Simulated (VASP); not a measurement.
# SbAs in VASP: notebook

Runs on SbAs. Level: PBEsol. Tasks: single point, relaxation of the atoms.

Program: VASP 6.6.1. These are calculated values, not measurements. Logs are shortened: lines on timing, memory, paths and dates and some standing lists are left out, and cuts for length are marked.

## 1. The cell of the first run

It takes space group R3m (No. 160, trigonal). The conventional cell has a = 4.065 Å, b = 4.065 Å, c = 11.150 Å, α = 90.00°, β = 90.00°, γ = 120.00°. Sb (site symmetry 3m) has 6 As at 2.73 to 3.30 Å within 3.6 Å. Within 3.6 Å of As (site symmetry 3m) lie 6 Sb at 2.73 to 3.30 Å.

## 2. Single point, PBEsol

Contents of INCAR:

```
SYSTEM = SbAs
PREC = Accurate
ENCUT = 500
EDIFF = 1E-6
ISMEAR = -1
SIGMA = 0.05
LREAL = .False.
LASPH = .True.
NELM = 120
ALGO = Normal
ISIF = 2
LWAVE = .False.
LCHARG = .False.
GGA = PS
NBANDS = 12
GGA_COMPAT = .False.
```

Contents of KPOINTS:

```
regular mesh
0
Gamma
  6 6 6
  0 0 0
```

Contents of POSCAR:

```
SbAs
1.0
    2.0327140000      1.1735880000      3.7165940000
   -2.0327140000      1.1735880000      3.7165940000
    0.0000000000     -2.3471760000      3.7165940000
Sb As
1 1
Direct
    0.2250676773      0.2325658318      0.2283630003
    0.7661848705      0.7736852062      0.7694502153
```

Potentials or basis: VASP PAW PBE potentials, release 64 (Sb, As).

Run with:

```sh
cat potpaw_PBE.64/Sb/POTCAR potpaw_PBE.64/As/POTCAR > POTCAR
mpirun -np 1 vasp_std > vasp.out
```

OUTCAR:

```text
SYSTEM = SbAs
   PREC = Accurate
   ENCUT = 500
   EDIFF = 1E-6
   ISMEAR = -1
   LREAL = .False.
   LASPH = .True.
   NELM = 120
   ISIF = 2
   GGA = PS

 ion  position               nearest neighbor table
   1  0.225  0.233  0.228-   2 2.73   2 2.73   2 2.73   2 3.30   2 3.30   2 3.30
   2  0.766  0.774  0.769-   1 2.73   1 2.73   1 2.73   1 3.30   1 3.30   1 3.30

  LATTYP: Found a trigonal (rhomboedric) cell.
 ALAT       =     4.3957144994
 COS(alpha) =     0.5723154030

  Lattice vectors:

 A1 = (   2.0327140000,   1.1735880000,   3.7165940000)
 A2 = (  -2.0327140000,   1.1735880000,   3.7165940000)
 A3 = (   0.0000000000,  -2.3471760000,   3.7165940000)

Analysis of symmetry for initial positions (statically):
=====================================================================
 Subroutine PRICEL returns:
 Original cell was already a primitive cell.

 Routine SETGRP: Setting up the symmetry group for a
 trigonal (rhombohedral) supercell.

 Subroutine GETGRP returns: Found  2 space group operations
 (whereof  1 operations were pure point group operations)
 out of a pool of 12 trial point group operations.

The static configuration has the point symmetry C_1 .
 The point group associated with its full space group is C_1h.

Analysis of symmetry for dynamics (positions and initial velocities):
=====================================================================
 Subroutine PRICEL returns:
 Original cell was already a primitive cell.

 Routine SETGRP: Setting up the symmetry group for a
 trigonal (rhombohedral) supercell.

 Subroutine GETGRP returns: Found  2 space group operations
 (whereof  1 operations were pure point group operations)
 out of a pool of 12 trial point group operations.

The dynamic configuration has the point symmetry C_1 .
 The point group associated with its full space group is C_1h.

 Subroutine INISYM returns: Found  2 space group operations
 (whereof  1 operations are pure point group operations),
 and found     1 'primitive' translations

----------------------------------------------------------------------------------------

                                     Primitive cell

  volume of cell :      53.1971

  direct lattice vectors                    reciprocal lattice vectors
     2.032714000  1.173588000  3.716594000     0.245976561  0.142014631  0.089687852
    -2.032714000  1.173588000  3.716594000    -0.245976561  0.142014631  0.089687852
     0.000000000 -2.347176000  3.716594000     0.000000000 -0.284029262  0.089687852

  length of vectors
     4.395714499  4.395714499  4.395714519     0.297853210  0.297853210  0.297853206

  position of ions in fractional coordinates (direct lattice)
     0.225067677  0.232565832  0.228363000
     0.766184870  0.773685206  0.769450215

  ion indices of the primitive-cell ions
   primitive index   ion index
                 1           1
                 2           2

----------------------------------------------------------------------------------------

 KPOINTS: regular mesh

Automatic generation of k-mesh.
 Grid dimensions read from file:
 generate k-points for:    6    6    6

 Generating k-lattice:

  Cartesian coordinates                     Fractional coordinates (reciprocal lattice)
     0.040996094  0.023669105  0.014947975     0.166666667  0.000000000  0.000000000
    -0.040996094  0.023669105  0.014947975     0.000000000  0.166666667  0.000000000
     0.000000000 -0.047338210  0.014947975     0.000000000  0.000000000  0.166666667

  Length of vectors
     0.049642202  0.049642202  0.049642201

  Shift w.r.t. Gamma in fractional coordinates (k-lattice)
     0.000000000  0.000000000  0.000000000

 Subroutine IBZKPT returns following result:
 ===========================================

 Found     68 irreducible k-points:

 Following reciprocal coordinates:
            Coordinates               Weight
  0.000000  0.000000  0.000000      1.000000
  0.166667 -0.000000  0.000000      4.000000
  0.000000  0.000000  0.166667      2.000000
  0.333333 -0.000000  0.000000      4.000000
  0.000000  0.000000  0.333333      2.000000
  0.500000  0.000000  0.000000      2.000000
[... 16 lines left out ...]
  0.500000  0.333333  0.000000      4.000000
  0.500000 -0.000000 -0.333333      4.000000
 [... further k-points ...]
   k-points           NKPTS =     68   k-points in BZ     NKDIM =     68   number of bands    NBANDS=     12
   number of dos      NEDOS =    301   number of ions     NIONS =      2
   total plane-waves  NPLWV =  32768
   dimension x,y,z NGX =    32 NGY =   32 NGZ =   32
   dimension x,y,z NGXF=    64 NGYF=   64 NGZF=   64
   ions per type =               1   1
   NGX,Y,Z   is equivalent  to a cutoff of  12.10, 12.10, 12.10 a.u.
   NGXF,Y,Z  is equivalent  to a cutoff of  24.20, 24.20, 24.20 a.u.
 SYSTEM =  SbAs
   PREC   = accura    normal or accurate (medium, high low for compatibility)
   ISTART =      0    job   : 0-new  1-cont  2-samecut
   ICHARG =      2    charge: 1-file 2-atom 10-const
   ISPIN  =      1    spin polarized calculation?
   LNONCOLLINEAR =      F non collinear calculations
   LSORBIT =      F    spin-orbit coupling
   LASPH  =      T    aspherical Exc in radial PAW
   ENCUT  =  500.0 eV  36.75 Ry    6.06 a.u.   8.01  8.01  8.01*2*pi/ulx,y,z
   NELM   =    120;   NELMIN=  2; NELMDL= -5     # of ELM steps
   EDIFF  = 0.1E-05   stopping-criterion for ELM
   LREAL  =      F    real-space projection
   EDIFFG = 0.1E-04   stopping-criterion for IOM
   NSW    =      0    number of steps for IOM
   IBRION =     -1    ionic relax: 0-MD 1-quasi-New 2-CG
   NFREE  =      0    steps in history (QN), initial steepest desc. (CG)
   ISIF   =      2    stress and relaxation
   ISYM   =      2    0-nonsym 1-usesym 2-fastsym
   POTIM  = 0.5000    time-step for ionic-motion
   TEBEG  =    0.0;   TEEND  =   0.0 temperature during run
   PSTRESS=    0.0 pullay stress
   NELECT =      10.0000    total number of electrons
   NUPDOWN=      -1.0000    fix difference up-down
   EMIN   =  10.00;   EMAX   =-10.00  energy-range for DOS
   EFERMI =   0.00;   METHOD = LEGACY
   ISMEAR =    -1;   SIGMA  =   0.05  broadening in eV -4-tet -1-fermi 0-gaus
   EFERMI_NEDOS =   21; number of points for ismear=-14 and -15
   IALGO  =     38    algorithm
   IMIX   =      4    mixing-type and parameters
     AMIX     =   0.40;   BMIX     =  1.00
     AMIX_MAG =   1.60;   BMIX_MAG =  1.00
  volume/ion in A,a.u.               =      26.60       179.50
  Fermi-wavevector in a.u.,A,eV,Ry     =   0.937804  1.772193 11.966001  0.879476
  Thomas-Fermi vector in A             =   2.064952
   LORBIT       =      0    0 simple, 1 ext, 2 COOP (PROOUT), +10 PAW based schemes
   GGA     = PS    functional components
   LHFCALC =     F    Hartree Fock is set to
   AEXX    =    0.0000 exact exchange contribution
   IVDW    =     0    specifies the selected vdW correction
   LEPSILON=     F    determine dielectric tensor
   LRPA    =     F    only Hartree local field effects (RPA)
 non-spin polarized calculation
  energy-cutoff  :      500.00
  volume of cell :       53.20
 maximum number of plane-waves:      1394
   NGX = 15   NGY = 15   NGZ = 15

 number of electron      10.0000000 magnetization

 Free energy of the ion-electron system (eV)
  ---------------------------------------------------
  ext. energy  EPLUGINS =         0.00000000
  ---------------------------------------------------
  free energy    TOTEN  =        -9.70040678 eV

  energy without entropy =       -9.69807406  energy(sigma->0) =       -9.69924042

 E-fermi :   5.9612     XC(G=0):  -9.7362

 val. band max:        5.9528431461   @ k =   0.1667   0.1667   0.3333
 cond. band min:       6.4351903730   @ k =   0.5000   0.0000   0.0000
 fundamental gap:      0.4823472269
 Fermi energy:         5.9611734057

 k-point     1 :       0.0000    0.0000    0.0000
  band No.  band energies     occupation
      1      -7.5587      2.00000
      2       0.4988      2.00000
      3       3.7597      2.00000
      4       4.2408      2.00000
      5       4.2411      2.00000
      6       7.9085      0.00000
      7       8.8755      0.00000
      8       8.8759      0.00000
      9      12.0138      0.00000
     10      12.0141      0.00000
     11      12.1966      0.00000
     12      13.5305      0.00000

 k-point     2 :       0.1667   -0.0000    0.0000
  band No.  band energies     occupation
      1      -7.2414      2.00000
      2      -0.4989      2.00000
      3       3.7717      2.00000
      4       4.0874      2.00000
      5       4.3942      2.00000
      6       7.8201      0.00000
      7       8.2314      0.00000
      8       8.3909      0.00000
      9      11.1083      0.00000
     10      11.6725      0.00000
     11      12.2082      0.00000
     12      15.3783      0.00000

 k-point     3 :       0.0000    0.0000    0.1667
  band No.  band energies     occupation
      1      -7.2414      2.00000
      2      -0.4990      2.00000
      3       3.7716      2.00000
      4       4.0876      2.00000
      5       4.3942      2.00000
      6       7.8201      0.00000
      7       8.2316      0.00000
      8       8.3907      0.00000
      9      11.1082      0.00000
     10      11.6724      0.00000
     11      12.2082      0.00000
     12      15.3787      0.00000
[... 286 lines left out ...]
 k-point    23 :       0.5000    0.3333    0.0000
  band No.  band energies     occupation
      1      -5.3698      2.00000
      2      -2.7427      2.00000
      3       0.8432      2.00000
      4       2.4442      2.00000
      5       2.8489      2.00000
      6       8.6497      0.00000
      7       9.7584      0.00000
      8      10.6891      0.00000
      9      11.3932      0.00000
     10      15.4570      0.00000
     11      16.3062      0.00000
     12      16.8367      0.00000

 k-point    24 :       0.5000   -0.0000   -0.3333
  band No.  band energies     occupation
      1      -5.3699      2.00000
      2      -2.7424      2.00000
      3       0.8430      2.00000
      4       2.4443      2.00000
      5       2.8488      2.00000
      6       8.6495      0.00000
      7       9.7585      0.00000
      8      10.6892      0.00000
      9      11.3931      0.00000
     10      15.4572      0.00000
     11      16.3063      0.00000
     12      16.8368      0.00000

 [... further k-points ...]
[... 5 lines left out ...]
  --------------------------------------------------------------------------------------
  -------------------------------------------------------------------------------------
  Total       -0.4730423     -0.4726767     -0.8296457      0.0000000      0.0004137      0.0000000
  in kB      -14.2469626    -14.2359504    -24.9870461      0.0000000      0.0124593      0.0000000
  external PRESSURE =     -17.8233197 kB  Pullay stress =       0.0000000 kB

 VOLUME and BASIS-vectors are now :
 -----------------------------------------------------------------------------
  energy-cutoff  :      500.00
  volume of cell :       53.20
      direct lattice vectors                 reciprocal lattice vectors
     2.032714000  1.173588000  3.716594000     0.245976561  0.142014631  0.089687852
    -2.032714000  1.173588000  3.716594000    -0.245976561  0.142014631  0.089687852
     0.000000000 -2.347176000  3.716594000     0.000000000 -0.284029262  0.089687852

 POSITION                                       TOTAL-FORCE (eV/Angst)
 -----------------------------------------------------------------------------------
     -0.01524      0.00107      2.54957         0.000000      0.000295      0.053289
     -0.01525      0.00114      8.58281         0.000000     -0.000295     -0.053289
 -----------------------------------------------------------------------------------
    total drift:                                0.000928     -0.000009      0.000220

  FREE ENERGIE OF THE ION-ELECTRON SYSTEM (eV)
  ---------------------------------------------------
  free  energy   TOTEN  =        -9.7004067810 eV

  energy  without entropy=       -9.6980740617  energy(sigma->0) =       -9.69924042
```

Run time: 35 s. Hardware: 1 thread of Intel Xeon 8259CL, shared host; peak memory 0.2 GiB.

What came out:

* Free energy: -9.7004 eV
* Pressure: -1.8 GPa
* Largest force: 0.053 eV/Å
* Band gap on the k mesh: zero (band 5 reaches 5.95 eV, above the bottom of band 6 at 5.84 eV)

Forces in eV/Å, atoms in the order of the input:
```
Sb   0.000  0.000  0.053
As   0.000  0.000 -0.053
```

Stress tensor (GPa, compression positive):
```
-1.42  0.00  0.00
 0.00 -1.42  0.00
 0.00  0.00 -2.50
```

Caveat: the PAW data sets were made with another functional, which shifts forces and pressure a little; spin-orbit coupling is left out, which moves the levels of the heavy elements.

## 3. Relaxation of the atoms, PBEsol

Contents of INCAR:

```
PREC = Accurate ; ENCUT = 450
EDIFF = 1E-7 ; ISMEAR = -1
SIGMA = 0.05 ; LREAL = F
LASPH = T ; NELM = 120
ALGO = Normal ; ISIF = 2
LWAVE = F ; LCHARG = F
GGA = PS ; IBRION = 2
NSW = 80 ; EDIFFG = -0.01
GGA_COMPAT = F ; NELMIN = 4
```

Contents of KPOINTS:

```
Automatic mesh
0
Gamma
  6 6 6
```

Contents of POSCAR:

```
SbAs
1.0
    2.0327140000      1.1735880000      3.7165940000
   -2.0327140000      1.1735880000      3.7165940000
    0.0000000000     -2.3471760000      3.7165940000
Sb As
1 1
Direct
    0.2243059206      0.2316395361      0.2344210987
    0.7669466272      0.7746115019      0.7633921169
```

Potentials or basis: VASP PAW PBE potentials, release 64 (Sb, As).

Run with:

```sh
cat potpaw_PBE.64/Sb/POTCAR potpaw_PBE.64/As/POTCAR > POTCAR
mpirun -np 1 vasp_std > vasp.out
```

Run time: 3.5 min. Hardware: 1 thread of Intel Xeon 8259CL, shared host; peak memory 0.21 GiB.

The run converged. Its results:

- Free energy: -9.7005 eV
- Energy gained by relaxing: 1.8 meV/atom
- Ionic steps: 6
- Pressure after relaxing: -1.9 GPa
- Band gap on the k mesh: zero (band 5 reaches 5.95 eV, above the bottom of band 6 at 5.83 eV)

Forces on the atoms (eV/Å):
```
Sb   0.000 -0.003 -0.001
As   0.000  0.003  0.001
```

Stress tensor (GPa, compression positive):
```
-1.55  0.00  0.00
 0.00 -1.56 -0.01
 0.00 -0.01 -2.72
```

Step by step:
```csv
step,energy change (eV),largest force (eV/Å),pressure (GPa)
1,0.0000,0.1765,-2.34
2,-0.0023,0.0996,-2.12
3,-0.0033,0.0445,-1.88
4,-0.0033,0.0455,-1.86
5,-0.0035,0.0211,-1.90
6,-0.0035,0.0027,-1.94
```

Final structure:
```
Sb As
1.0
     2.03271    1.17359    3.71659
    -2.03271    1.17359    3.71659
     0.00000   -2.34718    3.71659
Sb As
1 1
Direct
  0.22551 0.23301 0.22864
  0.76574 0.77324 0.76917
```

Levels at points of the mesh, in eV from the Fermi level:
```csv
k point,band 2,band 3,band 4,band 5,band 6,band 7,band 8,band 9
"(0.00, 0.00, 0.00)",-5.47,-2.22,-1.71,-1.70,1.99,2.92,2.93,6.04
"(0.50, 0.00, 0.00)",-9.78,-2.24,-2.19,-0.43,-0.12,0.45,1.10,7.78
"(0.00, 0.50, 0.00)",-9.78,-2.24,-2.19,-0.43,-0.12,0.45,1.10,7.78
"(0.00, 0.00, 0.50)",-9.78,-2.24,-2.19,-0.43,-0.12,0.45,1.10,7.78
"(0.50, 0.50, 0.00)",-8.48,-5.42,-3.76,-3.58,1.66,5.05,5.92,6.67
"(0.50, 0.00, 0.50)",-8.48,-5.42,-3.76,-3.57,1.66,5.05,5.91,6.68
"(0.00, 0.50, 0.50)",-8.48,-5.42,-3.76,-3.57,1.66,5.05,5.91,6.68
"(0.50, 0.50, 0.50)",-9.17,-1.37,-1.37,-0.55,0.73,0.74,1.55,7.18
```

Caveat: the PAW data sets were made with another functional, which shifts forces and pressure a little; spin-orbit coupling is left out, which moves the levels of the heavy elements.
